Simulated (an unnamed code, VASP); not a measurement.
# FePb in two plane-wave programs

One calculation is typed for both programs; each brings its own data sets and cutoff. How far apart do they land? The cell is invented: As first built, before any earlier steps moved the atoms: it takes the MgZr structure with all of its atoms replaced by other elements, volume scaled by an estimate. It may not be a known or stable phase. The cell is taken from a series of runs on this material, whose earlier steps may have relaxed or scaled it; both programs get it as it stands.

Main program and level: unnamed code; plane waves, with VASP 6.6.1 beside it; single point at LDA.

### 1. Set-up

It takes space group Pm-3m (No. 221, cubic). The conventional cell has a = 3.293 Å, b = 3.293 Å, c = 3.293 Å, α = 90.00°, β = 90.00°, γ = 90.00°. Pb has 8 Fe at 2.85 Å nearest. Nearest to Fe lie 8 Pb at 2.85 Å. As first built, before any earlier steps moved the atoms: sites of the MgZr structure (space group 221) filled with other elements, volume scaled by an estimate. Farther neighbours are not listed.

### 2. The unnamed code: single point, LDA

The unnamed code runs on its default PAW (the set named soft_2) files.

A single point gives forces, pressure and levels at one fixed geometry, so differences don't come from the geometry; what else differs is listed under the comparison.

File input.yaml:

```yaml
crystal:
  lattice:
    - [3.2933513156, 0.0, 0.0]
    - [0.0, 3.2933513156, 0.0]
    - [0.0, 0.0, 3.2933513156]
  atoms:
    - { symbol: Pb, position: [0.5, 0.5, 0.5], spin: -0.067 }
    - { symbol: Fe, position: [0.0, 0.0, 0.0], spin: 1.868 }
hamiltonian:
  xc: lda
  pseudopotentials: { kind: paw }
magnetization:
  spin_polarized: true
kpoints:
  mp_grid: { grid: [7, 7, 7] }
scf:
  occupations: { method: methfessel_paxton, width: 0.2 }
  n_extra_bands: 4
output:
  forces: true
  stress: true
  eigenvalues: true
  write_density: true
  write_potential: true
  elf: true
  volumetric_format: npy
```

Command:

```
> dft run input.yaml --threads 2 --pin off --max-ram 4608MiB --backend cpu --events-out ev --progress --plain --runs-dir out
```

Numbers of over 12 decimals in the logs are rounded to 6 here.

The program printed:

```text
Warning: the band count 19 (scf.n_extra_bands) hosts the net moment |M| = 1.8010 μB (N_el = 30) but caps the reachable moment at 2·n_bands − N_el = 8.0000 μB, below the 20 bands that the automatic rule leaves for it — a moment growing past the seed, or the majority channel's smearing tail, pins there with fewer empty majority states than that count leaves; raise or omit scf.n_extra_bands unless the cap is intended
scf.n_extra_bands = 4 over 15 filled bands (N_el = 30.0): the run solves 19 bands
Engine: dft, aarch64-unknown-linux-gnu
Pseudopotentials: kind: paw
Pseudopotential: Pb, paw, valence charge 14, recommended cutoff 420 eV (normal), Pb.paw
Pseudopotential: Fe, paw, valence charge 16, recommended cutoff 420 eV (normal), Fe.paw
Functional definition: SPW92
  exchange = slater_x
  correlation = pw_c
Crystal: 2 atoms, lattice volume = 35.720 Å³
Basis set: ecut = 420 eV, 739 PW (Γ)
Bands: 19, of which v1, the nominal top of the filled ones, is band 15 counted from 1 (14 counted from 0)
Symmetry: 48 space group operations
Space group: Pm-3m (ITA 221), of the structure as read, at distance tolerance 3.3e-5 Å
Magnetic group: BNS 221.92 (UNI 1594), of the structure as read, at distance tolerance 3.3e-5 Å
k-points: 20 of 343
Non-local potential: Pb, projectors of the file, l = 0: 2, l = 1: 2, l = 2: 2, l = 3: 2
Non-local potential: Fe, projectors of the file, l = 0: 3, l = 1: 2, l = 2: 3, l = 3: 1
PAW form: soft (Blöchl's): semilocal exchange-correlation on the pseudo side does not see the compensation charge
PAW frozen core: Pb, regenerated for the run's functional, and the local potential with it (the file was generated under x = pbe(κ = 0.804, μ = 0.219515), c = pbe(β = 0.066725))
PAW frozen core: Fe, regenerated for the run's functional, and the local potential with it (the file was generated under x = pbe(κ = 0.804, μ = 0.219515), c = pbe(β = 0.066725))
PAW one-centre angular grid: Pb, 590 points (default); XC on 64 Gauss nodes
PAW one-centre angular grid: Fe, 590 points (default); XC on 64 Gauss nodes
Initial density: superposition of atomic densities (chi_scale 0.1, normalization cell)
Starting moments: Σ|m| = 1.935 μB on 2 of 2 sites
Initial wavefunctions: pseudopotential atomic-orbital guess
Functional: x = slater, c = lda
iter 1 solved again at ethr=1.38e-3 eV; its pass at ethr=3.10e-3 eV (dr2=4.14e-1 eV) is discarded
SCF iter   1: F=—  HF=-16019.552190 eV  |F-HF|=—  |Δ(HF+E_count)|=         —  Δρ=6.01e-2 (↑6.01e-2 ↓5.35e-2)  dr2=4.16e-1  dr2_m=1.01e0  M=2.403 μB ∫|m|=2.636 μB  β_m=0.30  ethr=1.38e-3  ⟨swp⟩=1.0  Hψ=4185  notcnv=0
Mixer restart at iter 1: flushing history
preconditioner: auto → none  [metal: Δε(μ)=0.054 eV  Ē_g=12.211 eV  σ=0.200 eV  W_gap=0.15  n_scr=6 (ndim 8)  ℏωp=29.1 eV  f_vac=0.000  D(μ)=2.15/eV (n_scr^D=18)  sad-step TF]
SCF iter   2: F=—  HF=-16020.095096 eV  |F-HF|=—  |Δ(HF+E_count)|=   5.43e-1  Δρ=4.17e-2 (↑4.17e-2 ↓3.32e-2)  dr2=3.30e-1  dr2_m=4.28e-1  M=2.352 μB ∫|m|=2.597 μB  β_m=0.60  ethr=1.38e-3  ⟨swp⟩=2.0  Hψ=938  notcnv=0
SCF iter   3: F=—  HF=-16020.961157 eV  |F-HF|=—  |Δ(HF+E_count)|=   8.66e-1  Δρ=2.27e-2 (↑2.27e-2 ↓1.61e-2)  dr2=3.84e-1  dr2_m=4.01e-3  M=2.233 μB ∫|m|=2.523 μB  β_m=0.46  ethr=1.10e-3  ⟨swp⟩=3.1  Hψ=1859  notcnv=0
SCF iter   4: F=—  HF=-16020.855893 eV  |F-HF|=—  |Δ(HF+E_count)|=   1.05e-1  Δρ=4.04e-3 (↑3.16e-3 ↓4.04e-3)  dr2=2.22e-2  dr2_m=2.84e-4  M=2.234 μB ∫|m|=2.509 μB  β_m=0.48  ethr=1.10e-3  ⟨swp⟩=2.2  Hψ=1390  notcnv=0
SCF iter   5: F=—  HF=-16020.876686 eV  |F-HF|=—  |Δ(HF+E_count)|=   2.08e-2  Δρ=1.69e-3 (↑8.08e-4 ↓1.69e-3)  dr2=2.00e-3  dr2_m=2.25e-4  M=2.220 μB ∫|m|=2.498 μB  β_m=0.57  ethr=7.40e-5  ⟨swp⟩=2.0  Hψ=963  notcnv=0
SCF iter   6: F=—  HF=-16020.882725 eV  |F-HF|=—  |Δ(HF+E_count)|=   6.04e-3  Δρ=1.27e-3 (↑7.46e-4 ↓1.27e-3)  dr2=2.17e-4  dr2_m=3.05e-4  M=2.204 μB ∫|m|=2.484 μB  β_m=0.79  ethr=6.66e-6  ⟨swp⟩=2.0  Hψ=985  notcnv=0
SCF iter   7: F=—  HF=-16020.883922 eV  |F-HF|=—  |Δ(HF+E_count)|=   1.20e-3  Δρ=8.21e-4 (↑1.71e-4 ↓8.21e-4)  dr2=3.42e-4  dr2_m=3.92e-5  M=2.187 μB ∫|m|=2.467 μB  β_m=0.89  ethr=7.22e-7  ⟨swp⟩=2.0  Hψ=963  notcnv=0
SCF iter   8: F=—  HF=-16020.854950 eV  |F-HF|=—  |Δ(HF+E_count)|=         —  Δρ=2.47e-3 (↑1.82e-3 ↓2.47e-3)  dr2=1.41e-4  dr2_m=1.44e-3  M=2.221 μB ∫|m|=2.494 μB  β_m=0.89  ethr=7.22e-7  ⟨swp⟩=2.0  Hψ=940  notcnv=0
Mixer restart at iter 8: flushing history
iteration 8: the input's own smearing fills from here on; a Gaussian of 0.2 eV has filled iterations ahead of it
SCF iter   9: F=—  HF=-16020.855605 eV  |F-HF|=—  |Δ(HF+E_count)|=   6.54e-4  S|Δr|=    0.00e0  Δρ=2.27e-3 (↑2.27e-3 ↓4.55e-4)  dr2=2.14e-3  dr2_m=3.25e-4  M=2.231 μB ∫|m|=2.502 μB  β_m=0.95  ethr=4.71e-7  ⟨swp⟩=2.2  Hψ=1406  notcnv=0
SCF iter  10: F=—  HF=-16020.865137 eV  |F-HF|=—  |Δ(HF+E_count)|=   9.53e-3  S|Δr|=    0.00e0  Δρ=1.13e-2 (↑4.27e-3 ↓1.13e-2)  dr2=8.06e-2  dr2_m=4.50e-3  M=2.292 μB ∫|m|=2.567 μB  β_m=0.17  ethr=4.71e-7  ⟨swp⟩=3.9  Hψ=1837  notcnv=0  recentre
SCF iter  11: F=—  HF=-16020.855508 eV  |F-HF|=—  |Δ(HF+E_count)|=   9.63e-3  S|Δr|=    0.00e0  Δρ=1.22e-3 (↑1.22e-3 ↓1.00e-3)  dr2=1.14e-5  dr2_m=4.02e-4  M=2.251 μB ∫|m|=2.521 μB  β_m=0.12  ethr=4.71e-7  ⟨swp⟩=3.1  Hψ=1837  notcnv=0
SCF iter  12: F=—  HF=-16020.855610 eV  |F-HF|=—  |Δ(HF+E_count)|=   1.02e-4  S|Δr|=    0.00e0  Δρ=9.02e-4 (↑9.02e-4 ↓8.16e-4)  dr2=2.00e-5  dr2_m=2.20e-4  M=2.263 μB ∫|m|=2.532 μB  β_m=0.49  ethr=3.78e-8  ⟨swp⟩=2.0  Hψ=1380  notcnv=0
SCF iter  13: F=—  HF=-16020.855605 eV  |F-HF|=—  |Δ(HF+E_count)|=   4.96e-6  S|Δr|=    0.00e0  Δρ=1.01e-3 (↑7.17e-4 ↓1.01e-3)  dr2=5.44e-5  dr2_m=2.42e-4  M=2.297 μB ∫|m|=2.565 μB  β_m=0.55  ethr=3.78e-8  ⟨swp⟩=3.0  Hψ=1557  notcnv=0
SCF iter  14: F=-16020.855628 eV  HF=-16020.855684 eV  |F-HF|=5.55e-5  |Δ(HF+E_count)|=   7.89e-5  S|Δr|=    0.00e0  Δρ=5.43e-4 (↑1.78e-4 ↓5.43e-4)  dr2=6.75e-5  dr2_m=3.96e-5  M=2.286 μB ∫|m|=2.554 μB  β_m=0.49  ethr=3.78e-8  ⟨swp⟩=2.4  Hψ=1400  notcnv=0
SCF iter  15: F=-16020.855679 eV  HF=-16020.855687 eV  |F-HF|=8.38e-6  |Δ(HF+E_count)|=   3.39e-6  S|Δr|=    0.00e0  Δρ=2.12e-4 (↑7.33e-5 ↓2.12e-4)  dr2=1.04e-5  dr2_m=6.06e-6  M=2.283 μB ∫|m|=2.551 μB  β_m=0.74  ethr=3.78e-8  ⟨swp⟩=1.9  Hψ=909  notcnv=0
SCF iter  16: F=-16020.855688 eV  HF=-16020.855688 eV  |F-HF|=3.26e-7  |Δ(HF+E_count)|=   9.62e-7  S|Δr|=    0.00e0  Δρ=4.80e-5 (↑2.22e-5 ↓4.80e-5)  dr2=4.59e-7  dr2_m=3.82e-7  M=2.282 μB ∫|m|=2.550 μB  β_m=0.71  ethr=3.46e-8  ⟨swp⟩=1.6  Hψ=871  notcnv=0
SCF iter  17: F=-16020.855688 eV  HF=-16020.855688 eV  |F-HF|=2.37e-9  |Δ(HF+E_count)|=   9.60e-8  S|Δr|=    0.00e0  Δρ=5.04e-6 (↑3.09e-6 ↓5.04e-6)  dr2=5.63e-9  dr2_m=4.17e-9  M=2.281 μB ∫|m|=2.550 μB  ethr=3.33e-10  ⟨swp⟩=7.5  Hψ=5158  notcnv=0
SCF 1 converged in 17 iterations: F = -16020.855688 eV  dr2 = 5.63e-9
  greatest PAW one-centre occupation: 1.005 electrons in one spin orbital (limit 2), on the Fe atom at site 1 (counted from 0), in its partial waves of l = 1
this state was not tested for a lower state beside it, because cold or Methfessel-Paxton smearing, or corrected tetrahedra, fill the levels in a way that the test cannot read (fill_not_monotonic; see scf.lower_state_search)
SCF converged after 17 iterations
Magnetization: 2.2812 μB (16.1406 up, 13.8594 down)
Absolute magnetization: 2.5490 μB (∫|ρ↑−ρ↓|, with the PAW one-centre terms)
Spin contamination: 0.0973 ħ² per cell (⟨S²⟩ above its minimum at these occupations)
Per-site moments (μB) at R_I (Å): [(-0.044781, 1.176502), (2.395882, 1.176502)]
Free energy (F): -16020.855688 eV
Harris-Foulkes:  -16020.855688 eV  (|F-HF|=2.37e-9)
Internal energy: -16020.854705 eV  (E = F + TS)
E sigma→0 (E₀):  -16020.855442 eV
Entropy (-TS):   -0.000983 eV (-0.492 meV/atom)
Fermi energy:    15.461962 eV
--- Per-component energies (eV) ---
  E_band       = -230.067708
  E_kinetic    = 644.802539
  E_local      = -3292.268113  (includes V_loc(G=0)·N_el)
  E_nonlocal   = 583.632286
  E_hartree    = 1382.739949
  E_xc         = -335.206992
  E_vxc        = -283.920605  (∫ρ·V_xc dr)
  E_paw        = -11415.788999  (= ΣΔE_a)
  E_vpaw       = -647.788989  (= ΣTr[D̂ρ^β])
  E_aug_tail   = 0.000893  (compensation charges beyond the density's cutoff)
  E_ewald      = -3589.090090
  E_core_change = 0.323822  (= ΣΔE_core)
  E_smearing   = -0.000983  (= −TS)
  E_closure    = -0.000000  (closes the sum)
  Σ components = -16020.855688   (vs F -16020.855688, Δ=0.00e0)
--- Forces (eV/Å), atoms counted from 1 ---
  atom   1  Pb     0.00000000     0.00000000     0.00000000
  atom   2  Fe    -0.00000000     0.00000000     0.00000000
  max |Σ_I F_I| component: 2.04e-29 eV/Å
--- Stress (GPa, compression-positive) ---
       -2.424642       0.000000       0.000000
       -0.000000      -2.424642       0.000000
        0.000000       0.000000      -2.424642
  P = ⅓ Tr σ = -2.4246 GPa (-24.246 kbar)
--- Band table (eV; the first three rows and the last of 40) ---
  k-point 0 ↑: bands = [... 11 lower, 12.7907, 13.7499, 13.7499, 13.7499, 18.0250, 18.0250, 18.0250, 20.8089]
  k-point 1 ↑: bands = [... 11 lower, 12.7872, 13.5700, 13.5700, 13.7374, 15.9518, 18.5897, 18.5897, 21.9210]
  k-point 2 ↑: bands = [... 11 lower, 12.7792, 13.2454, 13.2454, 13.7091, 14.3572, 20.0333, 20.0333, 22.5737]
  k-point 19 ↓: bands = [... 11 lower, 12.3349, 13.2444, 16.1242, 16.1242, 16.7760, 18.0711, 18.0711, 19.6193]
```

The job ended after 4.2 s (2 threads of Arm Neoverse N1, shared host; peak memory 0.31 GiB).

The run ends at a pressure of -2.42 GPa.

### 3. VASP: single point, LDA

The same cell, functional (in two slightly different forms), mesh and smearing now go to VASP, with its own data sets and cutoff.

Lines of VASP's logs that name or quote its potential files are left out.

File INCAR:

```
SYSTEM = FePb
PREC = Accurate
ENCUT = 400
EDIFF = 1E-06
NELM = 100
ISMEAR = 1
SIGMA = 0.2
LREAL = .FALSE.
ALGO = Normal
GGA = CA
NBANDS = 20
ISPIN = 2
MAGMOM = -0.04 2.4
LASPH = .TRUE.
LMAXMIX = 4
LORBIT = 11
LWAVE = .FALSE.
LCHARG = .FALSE.
KPAR = 2
ISIF = 2
```

File POSCAR:

```
FePb
1.0
    3.2933513156      0.0000000000      0.0000000000
    0.0000000000      3.2933513156      0.0000000000
    0.0000000000      0.0000000000      3.2933513156
Pb Fe
1 1
Direct
    0.5000000000      0.5000000000      0.5000000000
    0.0000000000      0.0000000000      0.0000000000
```

File KPOINTS:

```
Automatic mesh
0
Gamma
7 7 7
0 0 0
```

Potentials, in the order of the species: Pb_d and Fe (LDA family, release 64).

Command:

```
> mpirun -np 2 vasp_std
```

The program printed:

```text
[banner, memory and clock lines left out]
running    2 mpi-ranks, on    1 nodes
 distrk:  each k-point on    1 cores,    2 groups
 distr:  one band on    1 cores,    1 groups

 POSCAR found type information on POSCAR PbFe
 POSCAR found :  2 types and       2 ions
 LDA part: xc-table for (Slater(with rela. corr.)+CA(PZ))
 , standard interpolation
 POSCAR, INCAR and KPOINTS ok, starting setup
 FFT: planning ... GRIDC
 FFT: planning ... GRID_SOFT
 FFT: planning ... GRID
 WAVECAR not read
 entering main loop
       N       E                     dE             d eps       ncg     rms          rms(c)
DAV:   1     0.171930816000E+03    0.17193E+03   -0.89559E+03  1664   0.117E+03
DAV:   2    -0.284985986480E+01   -0.17478E+03   -0.16773E+03  1616   0.297E+02
DAV:   3    -0.126949845547E+02   -0.98451E+01   -0.96532E+01  1856   0.892E+01
DAV:   4    -0.129155843307E+02   -0.22060E+00   -0.22049E+00  1892   0.139E+01
DAV:   5    -0.129242213462E+02   -0.86370E-02   -0.86364E-02  2036   0.259E+00    0.907E+00
DAV:   6    -0.148113252773E+02   -0.18871E+01   -0.25570E+01  1848   0.489E+01    0.181E+01
DAV:   7    -0.120856093018E+02    0.27257E+01   -0.10128E+01  1772   0.363E+01    0.191E+00
DAV:   8    -0.120919622835E+02   -0.63530E-02   -0.19742E-01  2024   0.325E+00    0.111E+00
DAV:   9    -0.120853803432E+02    0.65819E-02   -0.16721E-02  2376   0.129E+00    0.466E-01
DAV:  10    -0.120839246695E+02    0.14557E-02   -0.26368E-03  2520   0.491E-01    0.144E-01
DAV:  11    -0.120836643887E+02    0.26028E-03   -0.34667E-04  2284   0.232E-01    0.993E-02
DAV:  12    -0.120835967045E+02    0.67684E-04   -0.46896E-05  2620   0.697E-02    0.260E-02
DAV:  13    -0.120835903522E+02    0.63523E-05   -0.16399E-05  1932   0.292E-02    0.114E-02
DAV:  14    -0.120835910304E+02   -0.67816E-06   -0.22546E-06  1308   0.125E-02
   1 F= -.12083591E+02 E0= -.12081039E+02  d E =-.765565E-02  mag=     1.9735
```

[end of part 1 of 2]

[Lines on the potential files, build, host, timing and source positions are cut from VASP's logs without a mark.]

[Logs are printed without paths, hosts, clocks, repeated set-up lines and the standing remarks that a program may print on its own settings, such as how far it seeks lower states.]

[Hosts, paths, dates, database ids (printed as entryN), source tags and the programs' standing remarks are cut or masked in the printed files.]
